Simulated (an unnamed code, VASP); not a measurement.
# C in two plane-wave programs, part 2 of 2

Aim: how closely do two programs agree when they are given the same cell, functional and k mesh? The structure shown is the start of the unnamed-code relaxation below; VASP solves that cell, so the two are compared at the walk's first step.

VASP 6.6.1 and the unnamed code.

So far: Starting point; the unnamed code: relaxation, r2SCAN with D3(BJ).

## Step 3: VASP: single point, r2SCAN with D3(BJ), start cell

Level of this step: r2SCAN with D3(BJ); plane waves and PAW (C) (VASP).

The same cell, functional, mesh and smearing now go to VASP, with its own data sets.

Lines of VASP's logs that name or quote its potential files are left out.

Contents of INCAR:

```
SYSTEM = C
PREC = Accurate
ENCUT = 580
EDIFF = 1E-06
NELM = 120
ISMEAR = -1
SIGMA = 0.05
LREAL = .FALSE.
ALGO = Normal
METAGGA = R2SCAN
IVDW = 12
VDW_S6 = 1
VDW_S8 = 0.78981345
VDW_A1 = 0.49484001
VDW_A2 = 5.73083694
LASPH = .TRUE.
NBANDS = 18
LORBIT = 11
LWAVE = .FALSE.
LCHARG = .FALSE.
ISIF = 2
LDIPOL = .TRUE.
IDIPOL = 3
DIPOL = 0.5 0.5 0.442
LVHAR = .TRUE.
GGA_COMPAT = .FALSE.
NELMDL = -8
LMIXTAU = .TRUE.
KPAR = 2
```

Contents of POSCAR:

```
C
1.0
    2.4600000000      0.0000000000      0.0000000000
   -1.2300000000      2.1304220000      0.0000000000
    0.0000000000      0.0000000000     26.1458330000
C
6
Direct
    0.6666667449      0.3333334898      0.7131474067
    0.0000000000      0.0000000000      0.7124653477
    0.6666667449      0.3333334898      0.4164462077
    0.0000000000      0.0000000000      0.4157641487
    0.3333334898      0.6666669796      0.2882167495
    0.0000000000      0.0000000000      0.2868525933
```

Contents of KPOINTS:

```
Automatic mesh
0
Gamma
18 18 1
0 0 0
```

Potentials, in the order of the species: C (PBE family, release 64).

Launch:

```
mpirun -np 2 vasp_std
```

Numbers of over 12 decimals in the logs are rounded to 6 here.

The program printed:

```text
[banner, memory and clock lines left out]
running    2 mpi-ranks, on    1 nodes
 distrk:  each k-point on    1 cores,    2 groups
 distr:  one band on    1 cores,    1 groups

 POSCAR found type information on POSCAR C
 POSCAR found :  1 types and       6 ions
|                                                                             |
|               ----> ADVICE to this user running VASP <----                  |
|                                                                             |
|     You enforced a specific xc type in the INCAR file but a different       |
|     [... a line on the potential file left out ...]
|     I HOPE YOU KNOW WHAT YOU ARE DOING!                                     |
|                                                                             |

 LDA part: xc-table for (None), standard interpolation
 POSCAR, INCAR and KPOINTS ok, starting setup
 FFT: planning ... GRIDC
 FFT: planning ... GRID_SOFT
 FFT: planning ... GRID
 WAVECAR not read
 entering main loop
       N       E                     dE             d eps       ncg     rms          rms(c)
DAV:   1     0.170476260151E+03    0.17048E+03   -0.11332E+04  1332   0.119E+03
DAV:   2    -0.511532960211E+02   -0.22163E+03   -0.21023E+03  1848   0.253E+02
DAV:   3    -0.680775077901E+02   -0.16924E+02   -0.16873E+02  1602   0.820E+01
DAV:   4    -0.683645401933E+02   -0.28703E+00   -0.28669E+00  1952   0.126E+01
DAV:   5    -0.683713101464E+02   -0.67700E-02   -0.67676E-02  2038   0.169E+00
DAV:   6    -0.683714890782E+02   -0.17893E-03   -0.17892E-03  2138   0.246E-01
DAV:   7    -0.683714930244E+02   -0.39462E-05   -0.39458E-05  2102   0.289E-02
DAV:   8    -0.683714931467E+02   -0.12226E-06   -0.12216E-06  1754   0.458E-03    0.101E+01
DAV:   9    -0.639692805301E+02    0.44022E+01   -0.29457E+00  1704   0.104E+01    0.716E+00
DAV:  10    -0.594878808506E+02    0.44814E+01   -0.10377E+00  1764   0.684E+00    0.174E+00
DAV:  11    -0.630684497106E+02   -0.35806E+01   -0.12996E+00  1680   0.762E+00    0.193E+00
DAV:  12    -0.617539683088E+02    0.13145E+01   -0.18454E-01  1680   0.348E+00    0.797E-01
DAV:  13    -0.612792200625E+02    0.47475E+00   -0.40859E-02  1654   0.202E+00    0.434E-01
DAV:  14    -0.611587594503E+02    0.12046E+00   -0.49638E-03  1804   0.428E-01    0.327E-01
[...]
DAV:  51    -0.595528949444E+02   -0.46557E-03   -0.26548E-05  1358   0.399E-02    0.299E-03
DAV:  52    -0.595529074181E+02   -0.12474E-04   -0.65720E-07  1324   0.689E-03    0.323E-03
DAV:  53    -0.595529085777E+02   -0.11597E-05   -0.86453E-08  1064   0.275E-03    0.323E-03
DAV:  54    -0.595529481295E+02   -0.39552E-04   -0.61249E-07  1060   0.654E-03    0.272E-03
DAV:  55    -0.595530127236E+02   -0.64594E-04   -0.11748E-06  1182   0.965E-03    0.199E-03
DAV:  56    -0.595530829651E+02   -0.70241E-04   -0.42258E-06  1336   0.179E-02    0.199E-03
DAV:  57    -0.595531239693E+02   -0.41004E-04   -0.16189E-06  1254   0.115E-02    0.158E-03
DAV:  58    -0.595531233485E+02    0.62082E-06   -0.42531E-07  1066   0.616E-03
   1 F= -.59835440E+02 E0= -.59834580E+02  d E =-.172064E-02
```

OUTCAR, selected parts (step 3):

```text
ion  position               nearest neighbor table
   1  0.667  0.333  0.713-   2 1.42   2 1.42   2 1.42
   2  0.000  0.000  0.712-   1 1.42   1 1.42   1 1.42
   3  0.667  0.333  0.416-   4 1.42   4 1.42   4 1.42
   4  0.000  0.000  0.416-   3 1.42   3 1.42   3 1.42
   5  0.333  0.667  0.288-   6 1.42   6 1.42   6 1.42
   6  0.000  0.000  0.287-   5 1.42   5 1.42   5 1.42

  LATTYP: Found a hexagonal cell.
 ALAT       =     2.4600000000
 C/A-ratio  =    10.6283873984

 Subroutine GETGRP returns: Found  6 space group operations
 (whereof  6 operations were pure point group operations)

The static configuration has the point symmetry C_3v.

 Found     37 irreducible k-points:

   k-points           NKPTS =     37   k-points in BZ     NKDIM =     37   number of bands    NBANDS=     18

   dimension x,y,z NGX =    20 NGY =   20 NGZ =  210
   dimension x,y,z NGXF=    40 NGYF=   40 NGZF=  420

   ENCUT  =  580.0 eV  42.63 Ry    6.53 a.u.   4.83  4.83 51.34*2*pi/ulx,y,z

   NELECT =      24.0000    total number of electrons

 k-points in reciprocal lattice and weights: Automatic mesh
   0.00000000  0.00000000  0.00000000       0.003
   0.05555556 -0.00000000  0.00000000       0.019
   0.11111111 -0.00000000  0.00000000       0.019
   0.16666667 -0.00000000  0.00000000       0.019
   0.22222222 -0.00000000  0.00000000       0.019
   0.27777778 -0.00000000  0.00000000       0.019
   0.33333333 -0.00000000  0.00000000       0.019
   0.38888889 -0.00000000  0.00000000       0.019
   0.44444444 -0.00000000  0.00000000       0.019
[...]
0.33333333  0.27777778  0.00000000       0.037
   0.33333333  0.33333333  0.00000000       0.006

 dipolmoment           0.000000      0.000000     -0.001015 electrons x Angstroem

 average (electrostatic) potential at core
       1 -58.4309       2 -58.4310       3 -58.3931       4 -58.4129       5 -58.3952
       6 -58.4142

 E-fermi :  -0.8425

 k-point     1 :       0.0000    0.0000    0.0000
  band No.  band energies     occupation
    ...
      8      -4.0749      2.00000
      9      -4.0514      2.00000
     10      -4.0514      2.00000
     11      -4.0399      2.00000
     12      -4.0399      2.00000
     13       2.6534      0.00000
     14       3.0806      0.00000
     15       3.2772      0.00000
     16       4.1494      0.00000
     17       4.3362      0.00000
    ...

 k-point     2 :       0.0556   -0.0000    0.0000
  band No.  band energies     occupation
    ...
      8      -4.3754      2.00000
      9      -4.3606      2.00000
     10      -4.2424      2.00000
     11      -4.2201      2.00000
     12      -4.2062      2.00000
     13       2.7539      0.00000
     14       3.1802      0.00000
     15       3.3782      0.00000
     16       4.2498      0.00000
     17       4.4349      0.00000
    ...

 k-point     3 :       0.1111   -0.0000    0.0000
  band No.  band energies     occupation
    ...
      8      -5.2620      2.00000
      9      -5.2393      2.00000
     10      -4.6867      2.00000
     11      -4.6666      2.00000
     12      -4.6484      2.00000
     13       3.0552      0.00000
     14       3.4789      0.00000
     15       3.6811      0.00000
     16       4.5508      0.00000
     17       4.7311      0.00000
    ...

 Edisp (eV)   -0.28232

  Total      -0.57918    -0.57918    -0.14069     0.00000    -0.00000     0.00000
  in kB      -6.77210    -6.77209    -1.64504     0.00000    -0.00000     0.00000
  external pressure =       -5.06 kB  Pullay stress =        0.00 kB

  energy-cutoff  :      580.00
  volume of cell :      137.03
      direct lattice vectors                 reciprocal lattice vectors
     2.460000000  0.000000000  0.000000000     0.406504065  0.234695286  0.000000000
    -1.230000000  2.130422000  0.000000000     0.000000000  0.469390571  0.000000000
     0.000000000  0.000000000 26.145833000     0.000000000  0.000000000  0.038247012

 POSITION                                       TOTAL-FORCE (eV/Angst)
 -----------------------------------------------------------------------------------
      1.23000      0.71014     18.64583         0.000000      0.000000     -0.311711
      0.00000      0.00000     18.62800        -0.000000      0.000000      0.309175
      1.23000      0.71014     10.88833        -0.000000     -0.000000     -0.297920
      0.00000      0.00000     10.87050        -0.000000      0.000000      0.312527
     -0.00000      1.42028      7.53567         0.000000      0.000000     -0.630091
      0.00000      0.00000      7.50000         0.000000      0.000000      0.618021
 -----------------------------------------------------------------------------------
    total drift:                               -0.000001     -0.000250      0.000516

  FREE ENERGIE OF THE ION-ELECTRON SYSTEM (eV)
  ---------------------------------------------------
  free  energy   TOTEN  =       -59.8354399216 eV

  energy  without entropy=      -59.8337192814  energy(sigma->0) =      -59.83457960

 vacuum level on the upper side and lower side of the slab         3.445         3.481

 total charge
# of ion       s       p       d       tot
------------------------------------------
    1        0.876   1.784   0.000   2.660
    2        0.876   1.784   0.000   2.660
    3        0.876   1.785   0.000   2.661
    4        0.877   1.782   0.000   2.659
    5        0.876   1.784   0.000   2.660
    6        0.877   1.782   0.000   2.658
--------------------------------------------------
tot          5.259  10.700   0.000  15.959

[... 3 further parts left out ...]
```

Dispersion corrections of this kind ignore metallic screening and tend to overbind metals.

## Step 4: Side by side

Known differences besides the potentials themselves: VASP keeps PBE cores, the unnamed code makes them for the functional; the cutoff is 500 eV in the unnamed code and 580 eV in VASP. Total energies have different zeros and are not compared.

Forces (eV/Å; atoms numbered as in POSCAR):

```
atom       unnamed x, y, z          VASP x, y, z
  C1  0.000, 0.000, -0.315  0.000, 0.000, -0.312
  C2   0.000, 0.000, 0.312   0.000, 0.000, 0.309
  C3  0.000, 0.000, -0.301  0.000, 0.000, -0.298
  C4   0.000, 0.000, 0.315   0.000, 0.000, 0.313
  C5  0.000, 0.000, -0.636  0.000, 0.000, -0.630
  C6   0.000, 0.000, 0.624   0.000, 0.000, 0.618
```

The forces differ by 2.4 meV/Å r.m.s., which is 0.9 % of the r.m.s. force of 0.254 eV/Å (both taken over all components). Where the cell holds vacuum, a pressure given here is an average over it and none of the material.

## Step 5: Results

```
r.m.s. force difference (single point, r2SCAN with D3(BJ), start cell) : 0.94 % of the r.m.s. force
```

**Reading.** The r.m.s. force difference is 0.94 % of the r.m.s. force (single point, r2SCAN with D3(BJ), start cell), within the 3 % picked in this series as the mark of a large difference. Such differences can come from data sets, numerical settings and the points named under the comparisons, not from the functional's error against experiment.

[Lines on the potential files, build, host, timing and source positions are cut from VASP's logs without a mark.]

[Logs are printed without paths, hosts, clocks, repeated set-up lines and the standing remarks that a program may print on its own settings, such as how far it seeks lower states.]

[Hosts, paths, dates, database ids (printed as entryN), source tags and the programs' standing remarks are cut or masked in the printed files.]

[VASP runs that did not converge can be left out without a line of their own.]
